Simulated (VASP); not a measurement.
# La3Mg (Pm-3m) in VASP: further runs, part 2 of 2

VASP 6.6.1.

### 5 Single point, PBEsol

File INCAR:

```
SYSTEM = La3Mg
PREC = Accurate
ENCUT = 520
EDIFF = 1E-7
ISMEAR = 0
SIGMA = 0.05
LREAL = .FALSE.
LASPH = .TRUE.
NELM = 60
ALGO = Normal
ISIF = 2
LWAVE = .FALSE.
LCHARG = .TRUE.
GGA = PS
LELF = .TRUE.
LVHAR = .TRUE.
NBANDS = 26
```

File KPOINTS:

```
regular mesh
0
G
  5 5 5
  0 0 0
```

File POSCAR:

```
La3Mg
1.0
    5.1390950000      0.0000000000      0.0000000000
    0.0000000000      5.1390950000      0.0000000000
    0.0000000000      0.0000000000      5.1390950000
La Mg
3 1
Direct
    0.5000000000      0.5000000000      0.0000000000
    0.5000000000      0.0000000000      0.5000000000
    0.0000000000      0.5000000000      0.5000000000
    0.0000000000      0.0000000000      0.0000000000
```

Potentials or basis: VASP PAW PBE potentials, release 64 (La, Mg).

The run is started by

```
cat potpaw_PBE.64/La/POTCAR potpaw_PBE.64/Mg/POTCAR > POTCAR
mpirun -np 1 vasp_std > vasp.out
```

OUTCAR:

```text
SYSTEM = La3Mg
   PREC = Accurate
   ENCUT = 520
   EDIFF = 1E-7
   ISMEAR = 0
   LREAL = .FALSE.
   LASPH = .TRUE.
   NELM = 60
   ISIF = 2
   GGA = PS

 ion  position               nearest neighbor table
   1  0.500  0.500  0.000-   2 3.63   3 3.63   4 3.63   2 3.63   3 3.63   2 3.63   4 3.63   2 3.63
                             3 3.63   4 3.63   3 3.63   4 3.63
   2  0.500  0.000  0.500-   1 3.63   3 3.63   4 3.63   1 3.63   4 3.63   1 3.63   3 3.63   1 3.63
                             3 3.63   4 3.63   4 3.63   3 3.63
   3  0.000  0.500  0.500-   1 3.63   2 3.63   4 3.63   1 3.63   4 3.63   2 3.63   4 3.63   4 3.63
                             1 3.63   2 3.63   1 3.63   2 3.63
   4  0.000  0.000  0.000-   1 3.63   2 3.63   3 3.63   2 3.63   3 3.63   1 3.63   3 3.63   3 3.63
                             1 3.63   2 3.63   2 3.63   1 3.63

  LATTYP: Found a simple cubic cell.
 ALAT       =     5.1390950000

  Lattice vectors:

 A1 = (   5.1390950000,   0.0000000000,   0.0000000000)
 A2 = (   0.0000000000,   5.1390950000,   0.0000000000)
 A3 = (   0.0000000000,   0.0000000000,   5.1390950000)

Analysis of symmetry for initial positions (statically):
=====================================================================
 Subroutine PRICEL returns:
 Original cell was already a primitive cell.

 Routine SETGRP: Setting up the symmetry group for a
 simple cubic supercell.

 Subroutine GETGRP returns: Found 48 space group operations
 (whereof 48 operations were pure point group operations)
 out of a pool of 48 trial point group operations.

The static configuration has the point symmetry O_h .

Analysis of symmetry for dynamics (positions and initial velocities):
=====================================================================
 Subroutine PRICEL returns:
 Original cell was already a primitive cell.

 Routine SETGRP: Setting up the symmetry group for a
 simple cubic supercell.

 Subroutine GETGRP returns: Found 48 space group operations
 (whereof 48 operations were pure point group operations)
 out of a pool of 48 trial point group operations.

The dynamic configuration has the point symmetry O_h .

 Subroutine INISYM returns: Found 48 space group operations
 (whereof 48 operations are pure point group operations),
 and found     1 'primitive' translations

----------------------------------------------------------------------------------------

                                     Primitive cell

  volume of cell :     135.7250

  direct lattice vectors                    reciprocal lattice vectors
     5.139095000  0.000000000  0.000000000     0.194586790  0.000000000  0.000000000
     0.000000000  5.139095000  0.000000000     0.000000000  0.194586790  0.000000000
     0.000000000  0.000000000  5.139095000     0.000000000  0.000000000  0.194586790

  length of vectors
     5.139095000  5.139095000  5.139095000     0.194586790  0.194586790  0.194586790

  position of ions in fractional coordinates (direct lattice)
     0.500000000  0.500000000  0.000000000
     0.500000000  0.000000000  0.500000000
     0.000000000  0.500000000  0.500000000
     0.000000000  0.000000000  0.000000000

  ion indices of the primitive-cell ions
   primitive index   ion index
                 1           1
                 2           2
                 3           3
                 4           4

[... 32 lines left out ...]
  0.400000  0.200000  0.000000     24.000000
  0.400000  0.400000  0.000000     12.000000
  0.200000  0.200000  0.200000      8.000000
  0.400000  0.200000  0.200000     24.000000
  0.400000  0.400000  0.200000     24.000000
  0.400000  0.400000  0.400000      8.000000
   k-points           NKPTS =     10   k-points in BZ     NKDIM =     10   number of bands    NBANDS=     26
   number of dos      NEDOS =    301   number of ions     NIONS =      4
   total plane-waves  NPLWV =  64000
   dimension x,y,z NGX =    40 NGY =   40 NGZ =   40
   dimension x,y,z NGXF=    80 NGYF=   80 NGZF=   80
   ions per type =               3   1
   NGX,Y,Z   is equivalent  to a cutoff of  12.94, 12.94, 12.94 a.u.
   NGXF,Y,Z  is equivalent  to a cutoff of  25.88, 25.88, 25.88 a.u.
 SYSTEM =  La3Mg
   PREC   = accura    normal or accurate (medium, high low for compatibility)
   ISTART =      0    job   : 0-new  1-cont  2-samecut
   ICHARG =      2    charge: 1-file 2-atom 10-const
   ISPIN  =      1    spin polarized calculation?
   LNONCOLLINEAR =      F non collinear calculations
   LSORBIT =      F    spin-orbit coupling
   LASPH  =      T    aspherical Exc in radial PAW
   ENCUT  =  520.0 eV  38.22 Ry    6.18 a.u.   9.56  9.56  9.56*2*pi/ulx,y,z
   NELM   =     60;   NELMIN=  2; NELMDL= -5     # of ELM steps
   EDIFF  = 0.1E-06   stopping-criterion for ELM
   LREAL  =      F    real-space projection
   EDIFFG = 0.1E-05   stopping-criterion for IOM
   NSW    =      0    number of steps for IOM
   IBRION =     -1    ionic relax: 0-MD 1-quasi-New 2-CG
   NFREE  =      0    steps in history (QN), initial steepest desc. (CG)
   ISIF   =      2    stress and relaxation
   ISYM   =      2    0-nonsym 1-usesym 2-fastsym
   POTIM  = 0.5000    time-step for ionic-motion
   TEBEG  =    0.0;   TEEND  =   0.0 temperature during run
   PSTRESS=    0.0 pullay stress
   NELECT =      35.0000    total number of electrons
   NUPDOWN=      -1.0000    fix difference up-down
   EMIN   =  10.00;   EMAX   =-10.00  energy-range for DOS
   EFERMI =   0.00;   METHOD = LEGACY
   ISMEAR =     0;   SIGMA  =   0.05  broadening in eV -4-tet -1-fermi 0-gaus
   EFERMI_NEDOS =   21; number of points for ismear=-14 and -15
   IALGO  =     38    algorithm
   IMIX   =      4    mixing-type and parameters
     AMIX     =   0.40;   BMIX     =  1.00
     AMIX_MAG =   1.60;   BMIX_MAG =  1.00
  volume/ion in A,a.u.               =      33.93       228.98
  Fermi-wavevector in a.u.,A,eV,Ry     =   1.042024  1.969139 14.773384  1.085813
  Thomas-Fermi vector in A             =   2.176670
   LORBIT       =      0    0 simple, 1 ext, 2 COOP (PROOUT), +10 PAW based schemes
   GGA     = PS    functional components
   LHFCALC =     F    Hartree Fock is set to
   AEXX    =    0.0000 exact exchange contribution
   IVDW    =     0    specifies the selected vdW correction
   LEPSILON=     F    determine dielectric tensor
   LRPA    =     F    only Hartree local field effects (RPA)
 non-spin polarized calculation
 Gauss-broadening in eV      SIGMA  =   0.05
  energy-cutoff  :      520.00
  volume of cell :      135.73
 maximum number of plane-waves:      3743
 NGX is ok and might be reduce to    40
   NGX = 19   NGY = 19   NGZ = 19

 number of electron      35.0000003 magnetization

 Free energy of the ion-electron system (eV)
  ---------------------------------------------------
  ext. energy  EPLUGINS =         0.00000000
  ---------------------------------------------------
  free energy    TOTEN  =       -17.77515802 eV

  energy without entropy =      -17.76700686  energy(sigma->0) =      -17.77108244

 E-fermi :   6.6958     XC(G=0):  -9.4356

 val. band max:        6.5413443047   @ k =   0.4000   0.2000   0.0000
 cond. band min:       6.7196091624   @ k =   0.4000   0.2000   0.2000
 fundamental gap:      0.1782648577
 Fermi energy:         6.6957552363

 k-point     1 :       0.0000    0.0000    0.0000
  band No.  band energies     occupation
      1     -26.1792      2.00000
      2     -25.9050      2.00000
      3     -25.9050      2.00000
      4     -10.3390      2.00000
      5     -10.3390      2.00000
      6     -10.3390      2.00000
[... 279 lines left out ...]
     25       8.4570      0.00000
     26       8.4636      0.00000

------------------------ aborting loop because EDIFF is reached ----------------------------------------

  FORCE on cell =-STRESS in cart. coord.  units (eV):
  Direction    XX          YY          ZZ          XY          YZ          ZX
  --------------------------------------------------------------------------------------
  -------------------------------------------------------------------------------------
  Total       -1.8526894     -1.8526894     -1.8526894     -0.0000000     -0.0000000      0.0000000
  in kB      -21.8702254    -21.8702254    -21.8702254     -0.0000000     -0.0000000      0.0000000
  external PRESSURE =     -21.8702254 kB  Pullay stress =       0.0000000 kB

 VOLUME and BASIS-vectors are now :
 -----------------------------------------------------------------------------
  energy-cutoff  :      520.00
  volume of cell :      135.73
      direct lattice vectors                 reciprocal lattice vectors
     5.139095000  0.000000000  0.000000000     0.194586790  0.000000000  0.000000000
     0.000000000  5.139095000  0.000000000     0.000000000  0.194586790  0.000000000
     0.000000000  0.000000000  5.139095000     0.000000000  0.000000000  0.194586790

 POSITION                                       TOTAL-FORCE (eV/Angst)
 -----------------------------------------------------------------------------------
      2.56955      2.56955      0.00000         0.000000      0.000000      0.000000
      2.56955      0.00000      2.56955         0.000000      0.000000      0.000000
      0.00000      2.56955      2.56955         0.000000      0.000000      0.000000
      0.00000      0.00000      0.00000         0.000000      0.000000      0.000000
 -----------------------------------------------------------------------------------
    total drift:                                0.000000     -0.000000     -0.000000

  FREE ENERGIE OF THE ION-ELECTRON SYSTEM (eV)
  ---------------------------------------------------
  free  energy   TOTEN  =       -17.7751580249 eV

  energy  without entropy=      -17.7670068584  energy(sigma->0) =      -17.77108244
```

It took 97 s on 1 thread of Intel Xeon 8259CL, shared host; peak memory 0.26 GiB.

Results:

```
Free energy            : -17.7752 eV
Pressure               : -2.2 GPa
Band gap on the k mesh : zero (an odd number of electrons rules out a gap without spin polarisation)
```

Caveat: the PAW data sets were made with another functional, which shifts forces and pressure a little; spin-orbit coupling is left out, which moves the levels of the heavy elements.

### 6 Single point, PBEsol

File INCAR:

```
ALGO = Normal
EDIFF = 1E-6
ENCUT = 520
GGA = PS
ISIF = 2
ISMEAR = 0
LASPH = True
LCHARG = True
LELF = True
LREAL = False
LVHAR = True
LWAVE = False
NBANDS = 26
NELM = 60
PREC = Accurate
SIGMA = 0.025
```

File KPOINTS:

```
k-points
0
Gamma
  5 5 5
```

POSCAR is that of step 5.

Potentials or basis: VASP PAW PBE potentials, release 64 (La, Mg).

The run is started by

```
cat potpaw_PBE.64/La/POTCAR potpaw_PBE.64/Mg/POTCAR > POTCAR
mpirun -np 1 vasp_std > vasp.out
```

It took 1.9 min on 1 thread of Intel Xeon 8259CL, shared host; peak memory 0.26 GiB.

It converged, with:

```
Free energy            : -17.7712 eV
Pressure               : -2.2 GPa
Band gap on the k mesh : zero (an odd number of electrons rules out a gap without spin polarisation)
```

Levels at points of the mesh, in eV from the Fermi level:
| k point | band 15 | band 16 | band 17 | band 18 | band 19 | band 20 | band 21 | band 22 |
| --- | --- | --- | --- | --- | --- | --- | --- | --- |
| (0.00, 0.00, 0.00) | -1.07 | -1.07 | -0.88 | -0.88 | -0.88 | 1.28 | 1.28 | 1.28 |

Caveat: the PAW data sets were made with another functional, which shifts forces and pressure a little; spin-orbit coupling is left out, which moves the levels of the heavy elements.

### 7 Summary

| smearing | gap on the mesh (eV) | pressure (GPa) |
| --- | --- | --- |
| gaussian 0.25 eV | none | -2.0 |
| gaussian 0.15 eV | none | -2.1 |
| gaussian 0.1 eV | none | -2.2 |
| gaussian 0.05 eV | none | -2.2 |
| gaussian 0.025 eV | none | -2.2 |

Alike in all rows: task single point; level PBEsol; potentials or basis VASP PAW PBE potentials, release 64 (La, Mg); no spin polarisation; cell as given; k mesh 5 × 5 × 5; cutoff (eV) 520.

Caveats: the PAW data sets were made with another functional, which shifts forces and pressure a little; spin-orbit coupling is left out, which moves the levels of the heavy elements.

Absolute energies hang on the potentials; compare differences alone.
